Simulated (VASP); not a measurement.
# LaPb3 (Pm-3m) in VASP: single point with r2SCAN

Aim: the single point of LaPb3 with r2SCAN.

Everything below comes from runs of VASP 6.6.1. Logs are shortened: lines on timing, memory, paths and dates and some standing lists are left out, and cuts for length are marked.

## Step 1: The cell of the first run

The structure is cubic, space group Pm-3m (No. 221). Conventional cell: a = 4.922 Å, b = 4.922 Å, c = 4.922 Å, α = 90.00°, β = 90.00°, γ = 90.00°. Within 4.6 Å of La (site symmetry m-3m) lie 12 Pb at 3.48 Å. Pb (site symmetry 4/mmm) has 4 La at 3.48 Å and 8 Pb at 3.48 Å within 4.6 Å.

## Step 2: Single point, r2SCAN

The input, POSCAR:

```
LaPb3
1.0
    4.9215100000      0.0000000000      0.0000000000
    0.0000000000      4.9215100000      0.0000000000
    0.0000000000      0.0000000000      4.9215100000
La Pb
1 3
Direct
    0.0000000000      0.0000000000      0.0000000000
    0.0000000000      0.5000000000      0.5000000000
    0.5000000000      0.0000000000      0.5000000000
    0.5000000000      0.5000000000      0.0000000000
```

The input, INCAR.step1:

```
PREC = Accurate
ENCUT = 520
ISMEAR = -1
SIGMA = 0.1
LREAL = False
LASPH = True
NELM = 80
NBANDS = 34
GGA = PE
ALGO = Normal
EDIFF = 1E-4
LWAVE = True
LCHARG = False
```

The input, INCAR.step2:

```
PREC = Accurate
ENCUT = 520
EDIFF = 1E-6
ISMEAR = -1
SIGMA = 0.1
LREAL = False
LASPH = True
NELM = 80
ALGO = Normal
ISIF = 2
LWAVE = False
LCHARG = False
METAGGA = R2SCAN
LMIXTAU = True
NBANDS = 34
ISTART = 1
```

The input, KPOINTS:

```
Automatic mesh
0
Gamma
  7 7 7
```

Potentials or basis: VASP PAW PBE potentials, release 64 (La, Pb_d).

On the command line:

```sh
cat potpaw_PBE.64/La/POTCAR potpaw_PBE.64/Pb_d/POTCAR > POTCAR
cp INCAR.step1 INCAR
mpirun -np 1 vasp_std > vasp.out
cp INCAR.step2 INCAR
mpirun -np 1 vasp_std > vasp.out
```

OUTCAR:

```text
PREC = Accurate
   ENCUT = 520
   EDIFF = 1E-6
   ISMEAR = -1
   LREAL = False
   LASPH = True
   NELM = 80
   ISIF = 2
   METAGGA = R2SCAN
   ISTART = 1

 ion  position               nearest neighbor table
   1  0.000  0.000  0.000-   2 3.48   3 3.48   4 3.48   2 3.48   3 3.48   2 3.48   4 3.48   2 3.48
                             3 3.48   4 3.48   3 3.48   4 3.48
   2  0.000  0.500  0.500-   1 3.48   3 3.48   4 3.48   1 3.48   4 3.48   1 3.48   3 3.48   1 3.48
                             3 3.48   4 3.48   4 3.48   3 3.48
   3  0.500  0.000  0.500-   1 3.48   2 3.48   4 3.48   1 3.48   4 3.48   2 3.48   4 3.48   4 3.48
                             1 3.48   2 3.48   1 3.48   2 3.48
   4  0.500  0.500  0.000-   1 3.48   2 3.48   3 3.48   2 3.48   3 3.48   1 3.48   3 3.48   3 3.48
                             1 3.48   2 3.48   2 3.48   1 3.48

  LATTYP: Found a simple cubic cell.
 ALAT       =     4.9215100000

  Lattice vectors:

 A1 = (   4.9215100000,   0.0000000000,   0.0000000000)
 A2 = (   0.0000000000,   4.9215100000,   0.0000000000)
 A3 = (   0.0000000000,   0.0000000000,   4.9215100000)

Analysis of symmetry for initial positions (statically):
=====================================================================
 Subroutine PRICEL returns:
 Original cell was already a primitive cell.

 Routine SETGRP: Setting up the symmetry group for a
 simple cubic supercell.

 Subroutine GETGRP returns: Found 48 space group operations
 (whereof 48 operations were pure point group operations)
 out of a pool of 48 trial point group operations.

The static configuration has the point symmetry O_h .

Analysis of symmetry for dynamics (positions and initial velocities):
=====================================================================
 Subroutine PRICEL returns:
 Original cell was already a primitive cell.

 Routine SETGRP: Setting up the symmetry group for a
 simple cubic supercell.

 Subroutine GETGRP returns: Found 48 space group operations
 (whereof 48 operations were pure point group operations)
 out of a pool of 48 trial point group operations.

The dynamic configuration has the point symmetry O_h .

 Subroutine INISYM returns: Found 48 space group operations
 (whereof 48 operations are pure point group operations),
 and found     1 'primitive' translations

----------------------------------------------------------------------------------------

                                     Primitive cell

  volume of cell :     119.2052

[... 86 lines left out ...]
   NELM   =     80;   NELMIN=  2; NELMDL=  0     # of ELM steps
   EDIFF  = 0.1E-05   stopping-criterion for ELM
   LREAL  =      F    real-space projection
   EDIFFG = 0.1E-04   stopping-criterion for IOM
   NSW    =      0    number of steps for IOM
   IBRION =     -1    ionic relax: 0-MD 1-quasi-New 2-CG
   NFREE  =      0    steps in history (QN), initial steepest desc. (CG)
   ISIF   =      2    stress and relaxation
   ISYM   =      2    0-nonsym 1-usesym 2-fastsym
   POTIM  = 0.5000    time-step for ionic-motion
   TEBEG  =    0.0;   TEEND  =   0.0 temperature during run
   PSTRESS=    0.0 pullay stress
   NELECT =      53.0000    total number of electrons
   NUPDOWN=      -1.0000    fix difference up-down
   EMIN   =  10.00;   EMAX   =-10.00  energy-range for DOS
   EFERMI =   0.00;   METHOD = LEGACY
   ISMEAR =    -1;   SIGMA  =   0.10  broadening in eV -4-tet -1-fermi 0-gaus
   EFERMI_NEDOS =   21; number of points for ismear=-14 and -15
   IALGO  =     38    algorithm
   IMIX   =      4    mixing-type and parameters
     AMIX     =   0.40;   BMIX     =  1.00
     AMIX_MAG =   1.60;   BMIX_MAG =  1.00
  volume/ion in A,a.u.               =      29.80       201.11
  Fermi-wavevector in a.u.,A,eV,Ry     =   1.249497  2.361206 21.241984  1.561242
  Thomas-Fermi vector in A             =   2.383534
   LORBIT       =      0    0 simple, 1 ext, 2 COOP (PROOUT), +10 PAW based schemes
   METAGGA = R2SCAN    functional components
   LHFCALC =     F    Hartree Fock is set to
   AEXX    =    0.0000 exact exchange contribution
   IVDW    =     0    specifies the selected vdW correction
   LEPSILON=     F    determine dielectric tensor
   LRPA    =     F    only Hartree local field effects (RPA)
 non-spin polarized calculation
  energy-cutoff  :      520.00
  volume of cell :      119.21
 maximum number of plane-waves:      3225
 NGX is ok and might be reduce to    40
   NGX = 19   NGY = 19   NGZ = 19

 number of electron      52.9999983 magnetization

 Free energy of the ion-electron system (eV)
  ---------------------------------------------------
  ext. energy  EPLUGINS =         0.00000000
  ---------------------------------------------------
  free energy    TOTEN  =      -200.84185211 eV

  energy without entropy =     -200.78125295  energy(sigma->0) =     -200.81155253

 E-fermi :   8.2471     XC(G=0): -11.0942

 val. band max:        8.2153998355   @ k =   0.1429   0.0000   0.0000
 cond. band min:       8.2513935553   @ k =   0.2857   0.2857   0.1429
 fundamental gap:      0.0359937198
 Fermi energy:         8.2470864510

 k-point     1 :       0.0000    0.0000    0.0000
  band No.  band energies     occupation
      1     -26.1006      2.00000
      2      -9.4556      2.00000
      3      -9.4556      2.00000
      4      -9.4556      2.00000
      5      -9.4363      2.00000
      6      -9.4241      2.00000
[... 729 lines left out ...]
     33      10.3612      0.00000
     34      11.1088      0.00000

------------------------ aborting loop because EDIFF is reached ----------------------------------------

  FORCE on cell =-STRESS in cart. coord.  units (eV):
  Direction    XX          YY          ZZ          XY          YZ          ZX
  --------------------------------------------------------------------------------------
  -------------------------------------------------------------------------------------
  Total        0.6267586      0.6267586      0.6267586     -0.0000000      0.0000000     -0.0000000
  in kB        8.4239502      8.4239502      8.4239502     -0.0000000      0.0000000     -0.0000000
  external PRESSURE =       8.4239502 kB  Pullay stress =       0.0000000 kB

 VOLUME and BASIS-vectors are now :
 -----------------------------------------------------------------------------
  energy-cutoff  :      520.00
  volume of cell :      119.21
      direct lattice vectors                 reciprocal lattice vectors
     4.921510000  0.000000000  0.000000000     0.203189671  0.000000000  0.000000000
     0.000000000  4.921510000  0.000000000     0.000000000  0.203189671  0.000000000
     0.000000000  0.000000000  4.921510000     0.000000000  0.000000000  0.203189671

 POSITION                                       TOTAL-FORCE (eV/Angst)
 -----------------------------------------------------------------------------------
      0.00000      0.00000      0.00000         0.000000      0.000000      0.000000
      0.00000      2.46075      2.46075         0.000000      0.000000      0.000000
      2.46075      0.00000      2.46075         0.000000      0.000000      0.000000
      2.46075      2.46075      0.00000         0.000000      0.000000      0.000000
 -----------------------------------------------------------------------------------
    total drift:                               -0.000000     -0.000000     -0.000000

  FREE ENERGIE OF THE ION-ELECTRON SYSTEM (eV)
  ---------------------------------------------------
  free  energy   TOTEN  =      -200.8418521135 eV

  energy  without entropy=     -200.7812529532  energy(sigma->0) =     -200.81155253
```

OUTCAR.step1:

```text
PREC = Accurate
   ENCUT = 520
   ISMEAR = -1
   LREAL = False
   LASPH = True
   NELM = 80
[... 964 lines left out ...]
      0.00000      2.46075      2.46075         0.000000      0.000000      0.000000
      2.46075      0.00000      2.46075         0.000000      0.000000      0.000000
      2.46075      2.46075      0.00000         0.000000      0.000000      0.000000
 -----------------------------------------------------------------------------------
    total drift:                               -0.000000     -0.000000     -0.000000

  FREE ENERGIE OF THE ION-ELECTRON SYSTEM (eV)
  ---------------------------------------------------
  free  energy   TOTEN  =       -17.3942083145 eV

  energy  without entropy=      -17.3290623793  energy(sigma->0) =      -17.36163535
```

OSZICAR.step1:

```text
N       E                     dE             d eps       ncg     rms          rms(c)
DAV:   1     0.638591548395E+03    0.63859E+03   -0.23130E+04  1376   0.218E+03
DAV:   2     0.869627945730E+02   -0.55163E+03   -0.53153E+03  1368   0.447E+02
DAV:   3    -0.102875120031E+02   -0.97250E+02   -0.95186E+02  1684   0.233E+02
DAV:   4    -0.171721350812E+02   -0.68846E+01   -0.66801E+01  2030   0.667E+01
DAV:   5    -0.176994026776E+02   -0.52727E+00   -0.52601E+00  2566   0.141E+01    0.306E+00
DAV:   6    -0.174127679538E+02    0.28663E+00   -0.20607E+00  2136   0.128E+01    0.186E+00
DAV:   7    -0.173960425858E+02    0.16725E-01   -0.16631E-01  2260   0.343E+00    0.116E+00
DAV:   8    -0.173954008291E+02    0.64176E-03   -0.11511E-01  2082   0.238E+00    0.271E-01
DAV:   9    -0.173941282950E+02    0.12725E-02   -0.24326E-02  2328   0.197E+00    0.166E-01
DAV:  10    -0.173943942297E+02   -0.26593E-03   -0.30101E-03  2102   0.545E-01    0.580E-02
DAV:  11    -0.173942040144E+02    0.19022E-03   -0.90799E-04  1896   0.293E-01    0.190E-02
DAV:  12    -0.173942083145E+02   -0.43001E-05   -0.11423E-04  1360   0.105E-01
   1 F= -.17394208E+02 E0= -.17361635E+02  d E =-.651459E-01
```

Wall time 6.8 min (1 thread of Oxide Virtual Turin-like, shared host); peak memory 0.27 GiB.

Results:

```yaml
Free_energy: -200.8419 eV
Pressure: 0.8 GPa
```

Caveat: the PAW data sets were made with another functional, which shifts forces and pressure a little; spin-orbit coupling is left out, which moves the levels of the heavy elements.
